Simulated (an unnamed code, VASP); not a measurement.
# MoCl6: VASP beside the unnamed code

One calculation is typed for both programs; each brings its own data sets. How far apart do they land? The cell is taken from a series of runs on this material, whose earlier steps may have relaxed, scaled, displaced or heated it; both programs get it as it stands.

Calculated with the unnamed code; plane waves, with VASP 6.6.1 beside it; HSE06.

### 1. The starting structure

The structure is trigonal, space group P-31m (No. 162). The conventional cell has a = 6.173 Å, b = 6.173 Å, c = 6.466 Å, α = 90.00°, β = 90.00°, γ = 120.00°. Mo has 6 Cl at 2.29 Å nearest. Nearest to Cl lie 1 Mo at 2.29 Å. Farther neighbours and most contacts between anions are not listed.

### 2. The unnamed code: single point, HSE06

Unnamed-code runs on PAW files that the input asks for by source.

With cell and atoms fixed, the geometry can't cause a difference; cores, projectors, grids and the points listed under the comparison can.

Contents of input.yaml:

```yaml
crystal:
  lattice:
    - [6.1734763146, 0.0, 0.0]
    - [-3.0867381573, 5.3463873181, 0.0]
    - [0.0, 0.0, 6.46591942]
  atoms:
    - { symbol: Mo, position: [0.0, 0.0, 0.5] }
    - { symbol: Cl, position: [0.30360714, 0.30360714, 0.2952041573] }
    - { symbol: Cl, position: [1.0, 0.69639286, 0.2952041573] }
    - { symbol: Cl, position: [0.69639286, 0.0, 0.2952041573] }
    - { symbol: Cl, position: [1.0, 0.30360714, 0.7047958427] }
    - { symbol: Cl, position: [0.30360714, 0.0, 0.7047958427] }
    - { symbol: Cl, position: [0.69639286, 0.69639286, 0.7047958427] }
kpoints:
  mp_grid: { grid: [2, 2, 2] }
hamiltonian:
  xc: hse06
  pseudopotentials: { kind: paw, source: dft }
scf:
  occupations: { method: fixed }
  n_extra_bands: 6
  lower_state_search: "off"
  convergence: { dr2_threshold: 1.0e-09 }
output:
  eigenvalues: true
```

The run is started by

```bash
$ dft run input.yaml --threads 4 --pin off --max-ram 18432MiB --backend cpu --events-out ev --progress --plain --runs-dir out
```

Numbers of over 12 decimals in the logs are rounded to 6 here.

The program printed:

```text
scf.n_extra_bands = 6 over 28 filled bands (N_el = 56.0): the run solves 34 bands
Engine: dft, aarch64-unknown-linux-gnu
Pseudopotentials: kind: paw
Pseudopotential: Mo, paw, valence charge 14, recommended cutoff 500 eV (normal), Mo.paw
Pseudopotential: Cl, paw, valence charge 7, recommended cutoff 660 eV (normal), Cl.paw
Functional definition: HSE06
  parameter a = 0.25
  parameter omega = 0.11/bohr
  exchange = pbe_x - a*pbe_x_sr(omega) + a*exact_x_sr(omega)
  correlation = pbe_c
davidson cushion auto → on  (no smearing: the cushion is to keep the highest requested band from converging to the state above it; pin scf.eigensolver.cushion to override)
Crystal: 7 atoms, lattice volume = 213.413 Å³
Basis set: ecut = 660 eV, 8205 PW (Γ)
Bands: 34, of which v1, the nominal top of the filled ones, is band 28 counted from 1 (27 counted from 0)
Symmetry: 12 space group operations
Space group: P-31m (ITA 162), of the structure as read, at distance tolerance 6.0e-5 Å
k-points: 4 of 8
Non-local potential: Mo, projectors of the file, l = 0: 3, l = 1: 3, l = 2: 2, l = 3: 2
Non-local potential: Cl, projectors of the file, l = 0: 2, l = 1: 2, l = 2: 2, l = 3: 1
PAW form: soft (Blöchl's): semilocal exchange-correlation on the pseudo side does not see the compensation charge
PAW frozen core: Mo, regenerated for the run's functional, and the local potential with it (the file was generated under x = pbe(κ = 0.804, μ = 0.219515), c = pbe(β = 0.066725))
PAW frozen core: Cl, regenerated for the run's functional, and the local potential with it (the file was generated under x = pbe(κ = 0.804, μ = 0.219515), c = pbe(β = 0.066725))
PAW one-centre angular grid: Mo, 590 points (default); XC on 64 Gauss nodes
PAW one-centre angular grid: Cl, 194 points (default); XC on 64 Gauss nodes
Initial density: superposition of atomic densities (chi_scale 0.1, normalization cell, long waves kept (reshape's long-wave potential 0.08 eV rms))
Initial wavefunctions: pseudopotential atomic-orbital guess
Functional: x = pbe(κ = 0.804, μ = 0.219515), c = pbe(β = 0.066725), warm-up for x = pbe(κ = 0.804, μ = 0.219515) + 0.25 (exact − pbe) at short range (hse, ω = 0.207870 Å⁻¹), c = pbe(β = 0.066725); HSE06 as pw.x's `hse` composes it (authors' and Libxc's form: `xc: wpbeh`)
SCF iter   1: F=—  HF=-11438.853953 eV  |F-HF|=—  |Δ(HF+E_count)|=         —  Δρ=4.30e-2  dr2=2.95e0  ethr=1.00e-1  ⟨swp⟩=5.0  Hψ=392  notcnv=0
preconditioner: auto → none  [insulator: Δε(μ)=1.054 eV  Ē_g=8.449 eV  n_scr=28 (ndim 8)  ℏωp=17.6 eV  f_vac=0.156]
SCF iter   2: F=—  HF=-11438.793785 eV  |F-HF|=—  |Δ(HF+E_count)|=   6.02e-2  Δρ=3.39e-2  dr2=4.75e0  ethr=5.26e-3  ⟨swp⟩=4.2  Hψ=420  notcnv=0  defer=1
SCF iter   3: F=—  HF=-11438.752852 eV  |F-HF|=—  |Δ(HF+E_count)|=   4.09e-2  Δρ=3.22e-2  dr2=5.45e0  ethr=5.26e-3  ⟨swp⟩=4.2  Hψ=358  notcnv=0
iter 4 solved again at ethr=2.36e-4 eV; its pass at ethr=5.26e-3 eV (dr2=1.32e-1 eV) is discarded
SCF iter   4: F=—  HF=-11438.150371 eV  |F-HF|=—  |Δ(HF+E_count)|=   6.02e-1  Δρ=9.04e-3  dr2=1.30e-1  ethr=2.36e-4  ⟨swp⟩=3.2  Hψ=627  notcnv=0  defer=1
SCF iter   5: F=—  HF=-11438.138339 eV  |F-HF|=—  |Δ(HF+E_count)|=   1.20e-2  Δρ=2.59e-3  dr2=2.20e-2  ethr=2.31e-4  ⟨swp⟩=2.5  Hψ=303  notcnv=0  defer=1
SCF iter   6: F=—  HF=-11438.136299 eV  |F-HF|=—  |Δ(HF+E_count)|=   2.04e-3  Δρ=7.36e-4  dr2=1.89e-3  ethr=3.93e-5  ⟨swp⟩=3.8  Hψ=325  notcnv=0  defer=1
SCF iter   7: F=—  HF=-11438.136199 eV  |F-HF|=—  |Δ(HF+E_count)|=   9.98e-5  Δρ=2.24e-4  dr2=2.49e-4  ethr=3.38e-6  ⟨swp⟩=4.5  Hψ=378  notcnv=0  defer=2
SCF iter   8: F=-11438.136154 eV  HF=-11438.136185 eV  |F-HF|=3.11e-5  |Δ(HF+E_count)|=   1.40e-5  Δρ=7.92e-5  dr2=3.33e-5  ethr=4.45e-7  ⟨swp⟩=4.0  Hψ=348  notcnv=0  defer=2
SCF 1 stopped early in 8 iterations: F = -11438.136154 eV  dr2 = 3.33e-5
  greatest PAW one-centre occupation: 0.985 electrons in one spin orbital (limit 2), on the Mo atom at site 0 (counted from 0), in its partial waves of l = 0
Initial density: handed on by an earlier stage of this run
Initial wavefunctions: those handed on with the density
Functional: x = pbe(κ = 0.804, μ = 0.219515) + 0.25 (exact − pbe) at short range (hse, ω = 0.207870 Å⁻¹), c = pbe(β = 0.066725); HSE06 as pw.x's `hse` composes it (authors' and Libxc's form: `xc: wpbeh`)
Exchange kernel: α = 0.2500, screened, ω = 0.2079 Å⁻¹, Wigner–Seitz truncation, v(0) = 981.4022 eV·Å³, q-mesh 2×2×2, nearest image of the exchange supercell L = 12.35 Å, pair-density grid 30×30×36, without the augmentation charges, whose exchange is taken in its separable form by FFT convolution over the k-point mesh (sized by the pseudopotential files, 45×45×60 at the most), smooth part of the exact exchange by density-matrix convolution
Frozen-core exchange: fock
SCF iter   1: F=—  HF=-11443.516348 eV  |F-HF|=—  |Δ(HF+E_count)|=         —  Δρ=1.49e-2  dr2=1.29e0  ethr=5.95e-7  ⟨swp⟩=10.0  Hψ=823  notcnv=0
preconditioner: auto → none  [insulator: Δε(μ)=2.548 eV  Ē_g=10.104 eV  n_scr=28 (ndim 8)  ℏωp=17.6 eV  f_vac=0.184]
[...]
SCF 2 stopped early in 7 iterations: F = -11443.330903 eV  dr2 = 1.09e-5
  greatest PAW one-centre occupation: 0.984 electrons in one spin orbital (limit 2), on the Mo atom at site 0 (counted from 0), in its partial waves of l = 0
hybrid outer 1: dexx = +2.266e-2 eV, tail = 3.17e-5 eV
Exchange kernel: α = 0.2500, screened, ω = 0.2079 Å⁻¹, Wigner–Seitz truncation, v(0) = 981.4022 eV·Å³, q-mesh 2×2×2, nearest image of the exchange supercell L = 12.35 Å, pair-density grid 30×30×36, without the augmentation charges, whose exchange is taken in its separable form by FFT convolution over the k-point mesh (sized by the pseudopotential files, 45×45×60 at the most), smooth part of the exact exchange by density-matrix convolution
Frozen-core exchange: fock
SCF iter   1: F=—  HF=-11443.330653 eV  |F-HF|=—  |Δ(HF+E_count)|=         —  Δρ=3.70e-5  dr2=1.09e-6  ethr=2.83e-7  ⟨swp⟩=2.5  Hψ=302  notcnv=0
preconditioner: auto → none  [insulator: Δε(μ)=2.069 eV  Ē_g=9.793 eV  n_scr=28 (ndim 8)  ℏωp=17.6 eV  f_vac=0.188]
SCF iter   2: F=—  HF=-11443.330654 eV  |F-HF|=—  |Δ(HF+E_count)|=   1.17e-6  Δρ=1.74e-5  dr2=7.54e-7  ethr=1.50e-9  ⟨swp⟩=4.5  Hψ=485  notcnv=0  defer=1
SCF iter   3: F=—  HF=-11443.330654 eV  |F-HF|=—  |Δ(HF+E_count)|=   1.06e-7  Δρ=6.22e-6  dr2=1.17e-7  ethr=1.20e-9  ⟨swp⟩=2.0  Hψ=300  notcnv=0
iter 4 solved again at ethr=1.45e-11 eV; its pass at ethr=1.93e-10 eV (dr2=8.13e-9 eV) is discarded
SCF iter   4: F=—  HF=-11443.330654 eV  |F-HF|=—  |Δ(HF+E_count)|=   3.54e-8  Δρ=1.88e-6  dr2=1.17e-8  ethr=1.45e-11  ⟨swp⟩=3.5  Hψ=643  notcnv=0  defer=2
SCF iter   5: F=—  HF=-11443.330654 eV  |F-HF|=—  |Δ(HF+E_count)|=   1.18e-9  Δρ=5.59e-7  dr2=3.24e-9  ethr=1.45e-11  ⟨swp⟩=2.2  Hψ=301  notcnv=0
Mixer restart at iter 5: flushing history
SCF iter   6: F=—  HF=-11443.330654 eV  |F-HF|=—  |Δ(HF+E_count)|=   6.56e-9  Δρ=1.03e-6  dr2=6.07e-9  ethr=2.94e-12  ⟨swp⟩=4.8  Hψ=416  notcnv=0  defer=2
SCF iter   7: F=—  HF=-11443.330654 eV  |F-HF|=—  |Δ(HF+E_count)|=   7.10e-9  Δρ=2.86e-6  dr2=5.28e-8  ethr=2.94e-12  ⟨swp⟩=5.5  Hψ=499  notcnv=0  defer=2  recentre
SCF iter   8: F=-11443.330654 eV  HF=-11443.330654 eV  |F-HF|=1.24e-10  |Δ(HF+E_count)|=   7.63e-9  Δρ=2.76e-7  dr2=1.57e-10  ethr=2.94e-12  ⟨swp⟩=5.0  Hψ=467  notcnv=0
SCF 3 converged in 8 iterations: F = -11443.330654 eV  dr2 = 1.57e-10
hybrid outer 2: dexx = +1.455e-6 eV, tail = 2.68e-9 eV, Δε = 1.06e-3 eV (about 1.14e-5 eV left of the loop's levels)
hybrid SCF converged: 2 outer / 15 inner (+8 warm-up), last move |dexx| = 1.46e-6 eV, tail = 2.68e-9 eV
Stability not checked: this state was not tested for a lower state beside it, because the functional holds exact exchange (a hybrid, or Hartree-Fock), whose exchange loop this test does not read (fock_operator; see scf.lower_state_search)
Free energy (F): -11443.330654 eV
Frozen-core exchange: fock
Harris-Foulkes:  -11443.330654 eV  (|F-HF|=1.24e-10)
Internal energy: -11443.330654 eV  (E = F + TS)
E sigma→0 (E₀):  -11443.330654 eV
Fermi energy:    -0.333826 eV
--- Per-component energies (eV) ---
  E_band       = -628.032898
  E_kinetic    = 1496.970629
  E_local      = -4726.433094  (includes V_loc(G=0)·N_el)
  E_nonlocal   = 547.615799
  E_hartree    = 1596.739299
  E_xc         = -852.943711
  E_vxc        = -811.090738  (∫ρ·V_xc dr)
  E_exx        = -131.156076  (= α·E_x^exact, valence–valence)
  E_paw        = -6984.877998  (= ΣΔE_a)
  E_vpaw       = -66.262546  (= ΣTr[D̂ρ^β])
  E_aug_tail   = 0.000084  (compensation charges beyond the density's cutoff)
  E_ewald      = -2388.132802
  E_core_change = -1.112785  (= ΣΔE_core)
  E_smearing   = -0.000000  (= −TS)
  E_closure    = 0.000000  (closes the sum)
  Σ components = -11443.330654   (vs F -11443.330654, Δ=0.00e0)
--- Band table (eV) ---
  k-point 0: bands = [... 24 lower, -0.5094, -0.5094, -0.4421, -0.4421, 1.7357, 2.1197, 2.1197, 5.2306, ... 2 higher]
  k-point 1: bands = [... 24 lower, -0.5002, -0.5002, -0.4574, -0.4574, 1.9166, 2.0523, 2.0523, 5.4050, ... 2 higher]
  k-point 2: bands = [... 24 lower, -0.6630, -0.6043, -0.5117, -0.3338, 1.7744, 2.0756, 2.2726, 5.2007, ... 2 higher]
  k-point 3: bands = [... 24 lower, -0.7526, -0.5875, -0.5441, -0.3811, 1.7573, 2.1283, 2.2617, 5.1110, ... 2 higher]
```

Wall time 23 s (4 threads of Arm Neoverse V1, shared host); peak memory 3.4 GiB.

The column dr2 measures how far the density is from self-consistency, as an energy; F and HF (Harris–Foulkes) agree once it is small.

### 3. VASP: single point, HSE06

The same cell, functional and mesh now go to VASP, with its own data sets.

Lines of VASP's logs that name or quote its potential files are left out.

The run reads the wave functions of an earlier VASP run, which isn't shown here.

Contents of INCAR:

```
SYSTEM = MoCl6
PREC = Accurate
ENCUT = 400
EDIFF = 1E-06
NELM = 100
ISMEAR = 0
SIGMA = 0.01
LREAL = .FALSE.
ALGO = Normal
LHFCALC = .TRUE.
AEXX = 0.25
GGA = PE
HFSCREEN = 0.208
LASPH = .TRUE.
NBANDS = 35
PRECFOCK = Fast
LORBIT = 11
LWAVE = .FALSE.
LCHARG = .FALSE.
ISIF = 2
```

Contents of POSCAR:

```
MoCl6
1.0
    6.1734763146      0.0000000000      0.0000000000
   -3.0867381573      5.3463873181      0.0000000000
    0.0000000000      0.0000000000      6.4659194200
Mo Cl
1 6
Direct
    0.0000000000      0.0000000000      0.5000000000
    0.3036071400      0.3036071400      0.2952041573
    0.0000000000      0.6963928600      0.2952041573
    0.6963928600      0.0000000000      0.2952041573
    0.0000000000      0.3036071400      0.7047958427
    0.3036071400      0.0000000000      0.7047958427
    0.6963928600      0.6963928600      0.7047958427
```

Contents of KPOINTS:

```
Automatic mesh
0
Gamma
2 2 2
0 0 0
```

Potentials, in the order of the species: Mo_sv and Cl (PBE family, release 64).

The run is started by

```bash
$ export OMP_NUM_THREADS=3
$ mpirun -np 1 vasp_std
```

The program printed:

```text
[banner, memory and clock lines left out]
running    1 mpi-ranks, on    1 nodes
 distrk:  each k-point on    1 cores,    1 groups
 distr:  one band on    1 cores,    1 groups
 Offloading initialized ...    1 GPUs detected
 POSCAR found type information on POSCAR MoCl
 POSCAR found :  2 types and       7 ions
 LDA part: xc-table for (Slater+PW92), standard interpolation
 found WAVECAR, reading the header
 POSCAR, INCAR and KPOINTS ok, starting setup
 FFT: planning ... GRIDC
 FFT: planning ... GRID_SOFT
 FFT: planning ... GRID
 reading WAVECAR
 the WAVECAR file was read successfully
 initial charge from wavefunction
 entering main loop
       N       E                     dE             d eps       ncg     rms          rms(c)
DAV:   1    -0.337984413043E+02   -0.33798E+02   -0.83370E-01   280   0.604E+00    0.394E+00
DAV:   2    -0.336091933946E+02    0.18925E+00   -0.53473E-01   280   0.592E+00    0.187E+00
DAV:   3    -0.336219331311E+02   -0.12740E-01   -0.33484E-02   286   0.161E+00    0.600E-01
DAV:   4    -0.336248129075E+02   -0.28798E-02   -0.16537E-02   283   0.774E-01    0.364E-01
DAV:   5    -0.336230136902E+02    0.17992E-02   -0.52599E-03   280   0.605E-01    0.209E-01
DAV:   6    -0.336233567524E+02   -0.34306E-03   -0.36871E-04   298   0.136E-01    0.129E-01
DAV:   7    -0.336233281241E+02    0.28628E-04   -0.19491E-04   289   0.110E-01    0.469E-02
DAV:   8    -0.336233117165E+02    0.16408E-04   -0.40525E-05   286   0.555E-02    0.398E-02
DAV:   9    -0.336233155325E+02   -0.38159E-05   -0.55373E-06   325   0.146E-02    0.241E-02
DAV:  10    -0.336233145935E+02    0.93899E-06   -0.31412E-06   295   0.140E-02
   1 F= -.33623315E+02 E0= -.33623315E+02  d E =0.000000E+00
```

OUTCAR, selected parts (step 3):

```text
ion  position               nearest neighbor table
   1  0.000  0.000  0.500-   2 2.29   3 2.29   5 2.29   7 2.29   6 2.29   4 2.29
   2  0.304  0.304  0.295-   1 2.29
   3  0.000  0.696  0.295-   1 2.29
   4  0.696  0.000  0.295-   1 2.29
   5  0.000  0.304  0.705-   1 2.29
   6  0.304  0.000  0.705-   1 2.29
   7  0.696  0.696  0.705-   1 2.29

  LATTYP: Found a hexagonal cell.
 ALAT       =     6.1734763146
 C/A-ratio  =     1.0473708962

 Subroutine GETGRP returns: Found 12 space group operations
 (whereof 12 operations were pure point group operations)

The static configuration has the point symmetry D_3d.

 Found      4 irreducible k-points:

   k-points           NKPTS =      4   k-points in BZ     NKDIM =      8   number of bands    NBANDS=     35

   dimension x,y,z NGX =    40 NGY =   40 NGZ =   42
   dimension x,y,z NGXF=    80 NGYF=   80 NGZF=   84

   ENCUT  =  400.0 eV  29.40 Ry    5.42 a.u.  10.07 10.07 10.54*2*pi/ulx,y,z

   NELECT =      56.0000    total number of electrons

 k-points in reciprocal lattice and weights: Automatic mesh
   0.00000000  0.00000000  0.00000000       0.125
   0.50000000  0.00000000  0.00000000       0.375
   0.00000000  0.00000000  0.50000000       0.125
   0.50000000  0.00000000  0.50000000       0.375

  exchange ACFDT corr.  =         0.00000000  see jH, gK, PRB 81, 115126

 average (electrostatic) potential at core
       1 -79.3138       2 -91.0673       3 -91.0673       4 -91.0673       5 -91.0673
       6 -91.0673       7 -91.0673

 E-fermi :  -1.5892

 k-point     1 :       0.0000    0.0000    0.0000
  band No.  band energies     occupation
    ...
     24      -2.2708      2.00000
     25      -2.0157      2.00000
     26      -2.0157      2.00000
     27      -1.9416      2.00000
     28      -1.9416      2.00000
     29       0.2368      0.00000
     30       0.6203      0.00000
     31       0.6203      0.00000
     32       3.7426      0.00000
     33       3.7426      0.00000
    ...

 k-point     2 :       0.5000    0.0000    0.0000
  band No.  band energies     occupation
    ...
     24      -2.4269      2.00000
     25      -2.1631      2.00000
     26      -2.1106      2.00000
     27      -2.0178      2.00000
     28      -1.8403      2.00000
     29       0.2754      0.00000
     30       0.5752      0.00000
     31       0.7723      0.00000
     32       3.7127      0.00000
     33       3.8911      0.00000
    ...

 k-point     3 :       0.0000    0.0000    0.5000
  band No.  band energies     occupation
    ...
     24      -2.4733      2.00000
     25      -2.0065      2.00000
     26      -2.0065      2.00000
     27      -1.9569      2.00000
     28      -1.9569      2.00000
     29       0.4175      0.00000
     30       0.5530      0.00000
     31       0.5530      0.00000
     32       3.9177      0.00000
     33       3.9177      0.00000
    ...

  Total       -0.7415997     -0.7415997     -1.4446211      0.0000000      0.0000000     -0.0000000
  in kB       -5.5674925     -5.5674925    -10.8453620      0.0000000      0.0000000     -0.0000000
  external PRESSURE =      -7.3267823 kB  Pullay stress =       0.0000000 kB

  energy-cutoff  :      400.00
  volume of cell :      213.41
      direct lattice vectors                 reciprocal lattice vectors
     6.173476315  0.000000000  0.000000000     0.161983289  0.093521096 -0.000000000
    -3.086738157  5.346387318  0.000000000     0.000000000  0.187042191  0.000000000
     0.000000000  0.000000000  6.465919420     0.000000000 -0.000000000  0.154657046

 POSITION                                       TOTAL-FORCE (eV/Angst)
 -----------------------------------------------------------------------------------
      0.00000      0.00000      3.23296         0.000000      0.000000      0.000000
      0.93716      1.62320      1.90877        -0.176019     -0.304874      0.164592
     -2.14958      3.72319      1.90877        -0.176019      0.304874      0.164592
      4.29916      0.00000      1.90877         0.352038     -0.000000      0.164592
     -0.93716      1.62320      4.55715         0.176019     -0.304874     -0.164592
      1.87431      0.00000      4.55715        -0.352038      0.000000     -0.164592
      2.14958      3.72319      4.55715         0.176019      0.304874     -0.164592
 -----------------------------------------------------------------------------------
    total drift:                                0.000000     -0.000000      0.000001

  FREE ENERGIE OF THE ION-ELECTRON SYSTEM (eV)
  ---------------------------------------------------
  free  energy   TOTEN  =       -33.6233145935 eV

  energy  without entropy=      -33.6233145935  energy(sigma->0) =      -33.62331459

 total charge
# of ion       s       p       d       tot
------------------------------------------
    1        2.355   6.298   3.311  11.965
    2        1.607   3.496   0.000   5.103
    3        1.607   3.496   0.000   5.103
    4        1.607   3.496   0.000   5.103
    5        1.607   3.496   0.000   5.103
    6        1.607   3.496   0.000   5.103
    7        1.607   3.496   0.000   5.103
--------------------------------------------------
tot         11.997  27.275   3.311  42.583

[... 1 further part left out ...]
```

This run has no spin polarisation, so a moment on Mo, if there is one, isn't seen.

### 4. Comparison

Known differences besides the potentials themselves: exact exchange at q = 0 is treated differently, which shows on coarse meshes; VASP keeps PBE cores, the unnamed code makes them for the functional; fixed occupations in the unnamed code, narrow Gaussian smearing in VASP; the cutoff is 660 eV in the unnamed code and 400 eV in VASP; VASP takes a coarser grid for exact exchange (PRECFOCK = Fast). Total energies have different zeros and are not compared.

Both answers:

| quantity | unnamed code | VASP | difference |
| --- | --- | --- | --- |
| gap on the k mesh (eV) | 2.070 | 2.077 | -0.008 |

A gap on the mesh is an upper bound, since the band edges may lie between its points.

### 5. What came out

| Quantity | Value |
| --- | --- |
| difference in gap on the k mesh (single point, HSE06) | -0.0076 eV |

The difference in gap on the k mesh is -0.0076 eV (single point, HSE06), within the 0.08 eV picked in this series as the mark of a large difference. How closely two codes agree says nothing of how well the functional describes the real material.

[Lines on the potential files, build, host, timing and source positions are cut from VASP's logs without a mark.]

[Logs are printed without paths, hosts, clocks, repeated set-up lines and the standing remarks that a program may print on its own settings, such as how far it seeks lower states.]

[Hosts, paths, dates, database ids (printed as entryN), source tags and the programs' standing remarks are cut or masked in the printed files.]

[VASP runs that did not converge can be left out without a line of their own.]
